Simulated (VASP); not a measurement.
# LiPb (P4/mmm) in VASP: notebook, part 2 of 2

VASP 6.6.1. The steps go on from the part before.

### Step 4. Single point, r2SCAN (strain -0.025 along x and y, +0.000 along z)

POSCAR reads:

```
LiPb
1.0
    3.4339500000      0.0000000000      0.0000000000
    0.0000000000      3.4339500000      0.0000000000
    0.0000000000      0.0000000000      3.5220000000
Li Pb
1 1
Direct
    0.5000000000      0.5000000000      0.5000000000
    0.0000000000      0.0000000000      0.0000000000
```

INCAR.step1 reads:

```
SYSTEM = LiPb
PREC     = Accurate       ! precision mode
ENCUT    = 520            ! plane-wave cutoff, eV
ISMEAR   = 0              ! smearing method
SIGMA    = 0.15           ! smearing width, eV
LREAL    = .FALSE.        ! projectors in reciprocal space
LASPH    = .TRUE.         ! aspherical terms in the spheres
NELM     = 60             ! most SCF steps
NBANDS   = 16             ! bands
GGA      = PE             ! functional
ALGO     = Normal         ! electronic algorithm
EDIFF    = 1E-4           ! SCF threshold, eV
LWAVE    = .TRUE.         ! write WAVECAR
LCHARG   = .FALSE.        ! write CHGCAR
```

INCAR.step2 reads:

```
SYSTEM = LiPb
PREC     = Accurate       ! precision mode
ENCUT    = 520            ! plane-wave cutoff, eV
EDIFF    = 1E-6           ! SCF threshold, eV
ISMEAR   = 0              ! smearing method
SIGMA    = 0.15           ! smearing width, eV
LREAL    = .FALSE.        ! projectors in reciprocal space
LASPH    = .TRUE.         ! aspherical terms in the spheres
NELM     = 60             ! most SCF steps
ALGO     = Normal         ! electronic algorithm
ISIF     = 2              ! what is computed and relaxed
LWAVE    = .FALSE.        ! write WAVECAR
LCHARG   = .FALSE.        ! write CHGCAR
METAGGA  = R2SCAN         ! meta-GGA
LMIXTAU  = .TRUE.       
NBANDS   = 16             ! bands
ISTART   = 1
```

KPOINTS reads:

```
Automatic mesh
0
G
  14 14 14
  0 0 0
```

Started as:

```
cat potpaw_PBE.64/Li_sv/POTCAR potpaw_PBE.64/Pb_d/POTCAR > POTCAR
cp INCAR.step1 INCAR
mpirun -np 1 vasp_std > vasp.out
cp INCAR.step2 INCAR
mpirun -np 1 vasp_std > vasp.out
```

Run time: 4.6 min. Hardware: 1 thread of Intel Xeon 6975P-C (Granite Rapids), shared host; peak memory 0.31 GiB.

Results (log left out):

* Free energy: -59.3117 eV
* Band gap on the k mesh: zero (an odd number of electrons rules out a gap without spin polarisation)

Levels at points of the mesh, in eV from the Fermi level:
| k point | band 6 | band 7 | band 8 | band 9 | band 10 | band 11 |
| --- | --- | --- | --- | --- | --- | --- |
| (0.00, 0.00, 0.00) | -17.27 | -11.47 | 2.07 | 2.70 | 2.70 | 6.51 |
| (0.50, 0.00, 0.00) | -17.28 | -9.59 | -4.50 | 4.71 | 5.36 | 6.94 |
| (0.50, 0.50, 0.00) | -17.11 | -7.44 | -3.18 | -3.18 | 2.84 | 7.00 |
| (0.00, 0.00, 0.50) | -17.27 | -9.82 | -4.53 | 5.15 | 5.15 | 7.27 |
| (0.50, 0.00, 0.50) | -17.13 | -7.69 | -3.33 | -3.20 | 2.69 | 7.44 |
| (0.50, 0.50, 0.50) | -17.10 | -5.66 | -0.93 | -0.93 | -0.70 | 2.79 |

Caveat: the cell differs from its parent crystal (strain -0.025 along x and y, +0.000 along z); the cutoff is under 1.25 times the usual one of these potentials, so pressure, stress and relaxed cells hold a basis-set (Pulay) error; the PAW data sets were made with another functional, which shifts forces and pressure a little; spin-orbit coupling is left out, which moves the levels of the heavy elements.

### Step 5. Single point, r2SCAN (strain +0.000 along x and y, -0.025 along z)

POSCAR reads:

```
LiPb
1.0
    3.5220000000      0.0000000000      0.0000000000
    0.0000000000      3.5220000000      0.0000000000
    0.0000000000      0.0000000000      3.4339500000
Li Pb
1 1
Direct
    0.5000000000      0.5000000000      0.5000000000
    0.0000000000      0.0000000000      0.0000000000
```

INCAR.step1 reads:

```
ALGO = Normal
EDIFF = 1E-4
ENCUT = 520
GGA = PE
ISMEAR = 0
LASPH = T
LCHARG = F
LREAL = F
LWAVE = T
NBANDS = 16
NELM = 100
PREC = Accurate
SIGMA = 0.15
```

INCAR.step2 reads:

```
ALGO = Normal
EDIFF = 1E-6
ENCUT = 520
ISIF = 2
ISMEAR = 0
ISTART = 1
LASPH = T
LCHARG = T
LELF = T
LMIXTAU = T
LREAL = F
LVHAR = T
LWAVE = F
METAGGA = R2SCAN
NBANDS = 16
NELM = 100
PREC = Accurate
SIGMA = 0.15
```

KPOINTS reads:

```
k-points
0
Gamma
  14 14 14
```

Started as:

```
cat potpaw_PBE.64/Li_sv/POTCAR potpaw_PBE.64/Pb_d/POTCAR > POTCAR
cp INCAR.step1 INCAR
mpirun -np 1 vasp_std > vasp.out
cp INCAR.step2 INCAR
mpirun -np 1 vasp_std > vasp.out
```

It took 4.5 min on 1 thread of Intel Xeon 6975P-C (Granite Rapids), shared host; peak memory 0.31 GiB.

The run converged. Its results:

```yaml
Free_energy: -59.3259 eV
Band_gap_on_the_k_mesh: zero (an odd number of electrons rules out a gap without spin polarisation)
```

Levels at points of the mesh, in eV from the Fermi level:
```
           k point  band 6  band 7  band 8  band 9  band 10  band 11  band 12  band 13
(0.00, 0.00, 0.00)  -17.25  -11.31    2.26    2.26     2.89     6.50     6.71     7.28
(0.50, 0.00, 0.00)  -17.24   -9.64   -4.40    4.69     5.34     6.97     7.94     8.52
(0.50, 0.50, 0.00)  -17.12   -7.76   -3.19   -3.19     2.62     7.39     9.77    10.22
(0.00, 0.00, 0.50)  -17.25   -9.41   -4.37    4.90     4.90     6.72     8.08     8.08
(0.50, 0.00, 0.50)  -17.10   -7.52   -3.16   -3.03     2.77     6.95     9.34     9.67
(0.50, 0.50, 0.50)  -17.09   -5.74   -0.96   -0.73    -0.73     2.78     2.86     2.86
```

Caveat: the cell differs from its parent crystal (strain +0.000 along x and y, -0.025 along z); the cutoff is under 1.25 times the usual one of these potentials, so pressure, stress and relaxed cells hold a basis-set (Pulay) error; the PAW data sets were made with another functional, which shifts forces and pressure a little; spin-orbit coupling is left out, which moves the levels of the heavy elements.

### Step 6. Single point, r2SCAN (strain -0.025 along x and y, +0.025 along z)

POSCAR reads:

```
LiPb
1.0
    3.4339500000      0.0000000000      0.0000000000
    0.0000000000      3.4339500000      0.0000000000
    0.0000000000      0.0000000000      3.6100500000
Li Pb
1 1
Direct
    0.5000000000      0.5000000000      0.5000000000
    0.0000000000      0.0000000000      0.0000000000
```

INCAR.step1 reads:

```
SYSTEM = LiPb
ALGO = Normal ; EDIFF = 1E-4
ENCUT = 520 ; GGA = PE
ISMEAR = 0 ; LASPH = .True.
LCHARG = .False. ; LREAL = .False.
LWAVE = .True. ; NBANDS = 16
NELM = 80 ; PREC = Accurate
SIGMA = 0.15
```

INCAR.step2 reads:

```
SYSTEM = LiPb
ALGO = Normal ; EDIFF = 1E-6
ENCUT = 520 ; ISIF = 2
ISMEAR = 0 ; ISTART = 1
LASPH = .True. ; LCHARG = .True.
LELF = .True. ; LMIXTAU = .True.
LREAL = .False. ; LVHAR = .True.
LWAVE = .False. ; METAGGA = R2SCAN
NBANDS = 16 ; NELM = 80
PREC = Accurate ; SIGMA = 0.15
```

KPOINTS reads:

```
k-points
0
Gamma
  14 14 14
  0 0 0
```

Potentials or basis: VASP PAW PBE potentials, release 64 (Li_sv, Pb_d).

Started as:

```
cat potpaw_PBE.64/Li_sv/POTCAR potpaw_PBE.64/Pb_d/POTCAR > POTCAR
cp INCAR.step1 INCAR
mpirun -np 1 vasp_std > vasp.out
cp INCAR.step2 INCAR
mpirun -np 1 vasp_std > vasp.out
```

OUTCAR:

```text
SYSTEM = LiPb
   EDIFF = 1E-6
   ENCUT = 520
   ISIF = 2
   ISMEAR = 0
   ISTART = 1
   LASPH = .True.
   LREAL = .False.
   METAGGA = R2SCAN
   NELM = 80
   PREC = Accurate

 ion  position               nearest neighbor table
   1  0.500  0.500  0.500-   2 3.03   2 3.03   2 3.03   2 3.03   2 3.03   2 3.03   2 3.03   2 3.03

   2  0.000  0.000  0.000-   1 3.03   1 3.03   1 3.03   1 3.03   1 3.03   1 3.03   1 3.03   1 3.03

  LATTYP: Found a simple tetragonal cell.
 ALAT       =     3.4339500000
 C/A-ratio  =     1.0512820513

  Lattice vectors:

 A1 = (   3.4339500000,   0.0000000000,   0.0000000000)
 A2 = (   0.0000000000,   3.4339500000,   0.0000000000)
 A3 = (   0.0000000000,   0.0000000000,   3.6100500000)

Analysis of symmetry for initial positions (statically):
=====================================================================
 Subroutine PRICEL returns:
 Original cell was already a primitive cell.

 Routine SETGRP: Setting up the symmetry group for a
 simple tetragonal supercell.

 Subroutine GETGRP returns: Found 16 space group operations
 (whereof 16 operations were pure point group operations)
 out of a pool of 16 trial point group operations.

The static configuration has the point symmetry D_4h.

Analysis of symmetry for dynamics (positions and initial velocities):
=====================================================================
 Subroutine PRICEL returns:
 Original cell was already a primitive cell.

 Routine SETGRP: Setting up the symmetry group for a
 simple tetragonal supercell.

 Subroutine GETGRP returns: Found 16 space group operations
 (whereof 16 operations were pure point group operations)
 out of a pool of 16 trial point group operations.

The dynamic configuration has the point symmetry D_4h.

 Subroutine INISYM returns: Found 16 space group operations
 (whereof 16 operations are pure point group operations),
 and found     1 'primitive' translations

[... 115 lines left out ...]
  volume/ion in A,a.u.               =      21.28       143.64
  Fermi-wavevector in a.u.,A,eV,Ry     =   1.205565  2.278188 19.774541  1.453388
  Thomas-Fermi vector in A             =   2.341258
   LORBIT       =      0    0 simple, 1 ext, 2 COOP (PROOUT), +10 PAW based schemes
   METAGGA = R2SCAN    functional components
   LHFCALC =     F    Hartree Fock is set to
   AEXX    =    0.0000 exact exchange contribution
   IVDW    =     0    specifies the selected vdW correction
   LEPSILON=     F    determine dielectric tensor
   LRPA    =     F    only Hartree local field effects (RPA)
 non-spin polarized calculation
 Gauss-broadening in eV      SIGMA  =   0.15
  energy-cutoff  :      520.00
  volume of cell :       42.57
 maximum number of plane-waves:      1165
 NGX is ok and might be reduce to    28
   NGX = 13   NGY = 13   NGZ = 13

 number of electron      16.9999991 magnetization

 Free energy of the ion-electron system (eV)
  ---------------------------------------------------
  ext. energy  EPLUGINS =         0.00000000
  ---------------------------------------------------
  free energy    TOTEN  =       -59.31887422 eV

  energy without entropy =      -59.31197729  energy(sigma->0) =      -59.31542575

 E-fermi :   5.8992     XC(G=0): -10.3736

 val. band max:        5.8832055198   @ k =   0.3571   0.0000   0.2143
 cond. band min:       5.8993682252   @ k =   0.4286   0.3571   0.4286
 fundamental gap:      0.0161627055
 Fermi energy:         5.8992187059

 k-point     1 :       0.0000    0.0000    0.0000
  band No.  band energies     occupation
      1     -42.6284      2.00000
      2     -11.6973      2.00000
      3     -11.6378      2.00000
      4     -11.3644      2.00000
      5     -11.3644      2.00000
      6     -11.3422      2.00000
[... 433 lines left out ...]
      3     -11.4872      2.00000
      4     -11.4542      2.00000
      5     -11.4000      2.00000
      6     -11.3847      2.00000
[... 8 lines left out ...]
     15      18.7333      0.00000
     16      19.7969      0.00000

 [... further k-points ...]

------------------------ aborting loop because EDIFF is reached ----------------------------------------

  FORCE on cell =-STRESS in cart. coord.  units (eV):
  Direction    XX          YY          ZZ          XY          YZ          ZX
  --------------------------------------------------------------------------------------
  -------------------------------------------------------------------------------------
  Total        0.5669019      0.5669019      0.0458362      0.0000000      0.0000000      0.0000000
  in kB       21.3362148     21.3362148      1.7251140      0.0000000      0.0000000      0.0000000
  external PRESSURE =      14.7991812 kB  Pullay stress =       0.0000000 kB

 VOLUME and BASIS-vectors are now :
 -----------------------------------------------------------------------------
  energy-cutoff  :      520.00
  volume of cell :       42.57
      direct lattice vectors                 reciprocal lattice vectors
     3.433950000  0.000000000  0.000000000     0.291209831  0.000000000  0.000000000
     0.000000000  3.433950000  0.000000000     0.000000000  0.291209831  0.000000000
     0.000000000  0.000000000  3.610050000     0.000000000  0.000000000  0.277004474

 POSITION                                       TOTAL-FORCE (eV/Angst)
 -----------------------------------------------------------------------------------
      1.71697      1.71697      1.80503         0.000000      0.000000      0.000000
      0.00000      0.00000      0.00000         0.000000      0.000000      0.000000
 -----------------------------------------------------------------------------------
    total drift:                               -0.000000      0.000000      0.000000

  FREE ENERGIE OF THE ION-ELECTRON SYSTEM (eV)
  ---------------------------------------------------
  free  energy   TOTEN  =       -59.3188742155 eV

  energy  without entropy=      -59.3119772901  energy(sigma->0) =      -59.31542575
```

Run time: 4.5 min. Hardware: 1 thread of Intel Xeon 6975P-C (Granite Rapids), shared host; peak memory 0.31 GiB.

What came out:

| Property | Result |
| --- | --- |
| Free energy | -59.3189 eV |
| Band gap on the k mesh | zero (an odd number of electrons rules out a gap without spin polarisation) |

Caveat: the cell differs from its parent crystal (strain -0.025 along x and y, +0.025 along z); the cutoff is under 1.25 times the usual one of these potentials, so pressure, stress and relaxed cells hold a basis-set (Pulay) error; the PAW data sets were made with another functional, which shifts forces and pressure a little; spin-orbit coupling is left out, which moves the levels of the heavy elements.

### Step 7. Overview

```tsv
cell	gap on the mesh (eV)
a = 3.522, b = 3.522, c = 3.698 Å, 2 atoms	none
a = 3.610, b = 3.610, c = 3.522 Å, 2 atoms	none
a = 3.434, b = 3.434, c = 3.522 Å, 2 atoms	none
a = 3.522, b = 3.522, c = 3.434 Å, 2 atoms	none
a = 3.434, b = 3.434, c = 3.610 Å, 2 atoms	none
```

Alike in all rows: task single point; level r2SCAN; potentials or basis VASP PAW PBE potentials, release 64 (Li_sv, Pb_d); no spin polarisation; k mesh 14 × 14 × 14; cutoff (eV) 520; smearing gaussian 0.15 eV.

Caveats: the cutoff is under 1.25 times the usual one of these potentials, so pressure, stress and relaxed cells hold a basis-set (Pulay) error; the PAW data sets were made with another functional, which shifts forces and pressure a little; spin-orbit coupling is left out, which moves the levels of the heavy elements.

Absolute energies hang on the potentials; compare differences alone.
